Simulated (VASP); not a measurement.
Write the native input for VASP 6.6.1 that does the following.

```
Task                   : electric field gradients
Functional             : PBEsol
Potentials or basis    : VASP PAW PBE potentials, release 64 (Ti_sv, Pd)
Cutoff                 : 520 eV
k mesh                 : 13 × 13 × 13
Occupations            : fermi-dirac, width 0.08 eV
Spin                   : no spin polarisation
Dipole correction      : no
Further INCAR settings : ALGO = Normal; EDIFF = 1e-08; NBANDS = 18
```

The structure of TiPd lies in POSCAR:

```
TiPd
1.0
    3.1482000000      0.0000000000      0.0000000000
    0.0000000000      3.1482000000      0.0000000000
    0.0000000000      0.0000000000      3.1800000000
Ti Pd
1 1
Direct
    0.5000000000      0.5000000000      0.5000000000
    0.0000000000      0.0000000000      0.0000000000
```

This cell differs from its parent crystal: equal xx and yy strain of -1 %.

These files were run (other wordings do the same):

INCAR

```
PREC = Accurate
ENCUT = 520
EDIFF = 1E-8
ISMEAR = -1
SIGMA = 0.08
LREAL = F
LASPH = T
NELM = 100
ALGO = Normal
ISIF = 2
LWAVE = F
LCHARG = F
GGA = PS
LEFG = T
NBANDS = 18
```

KPOINTS

```
regular mesh
0
Gamma
  13 13 13
```

Potentials or basis: VASP PAW PBE potentials, release 64 (Ti_sv, Pd).

Command:

```bash
$ cat potpaw_PBE.64/Ti_sv/POTCAR potpaw_PBE.64/Pd/POTCAR > POTCAR
$ mpirun -np 1 vasp_std > vasp.out
```

Results of the run:

| Quantity | Value |
| --- | --- |
| Pressure | -4.0 GPa |
| Band gap on the k mesh | zero (band 11 reaches 10.21 eV, above the bottom of band 12 at 8.36 eV) |

Caveat: the cell differs from its parent crystal (equal xx and yy strain of -1 %); without QUAD_EFG the Cq values of the log hold for a quadrupole moment of 1 mb, not for the nuclei; the PAW data sets were made with another functional, which shifts forces and pressure a little.

Run time: 56 s on 1 thread of Intel(R) Xeon(R) Platinum 8488C (Sapphire Rapids) (shared host), peak memory 0.23 GiB.
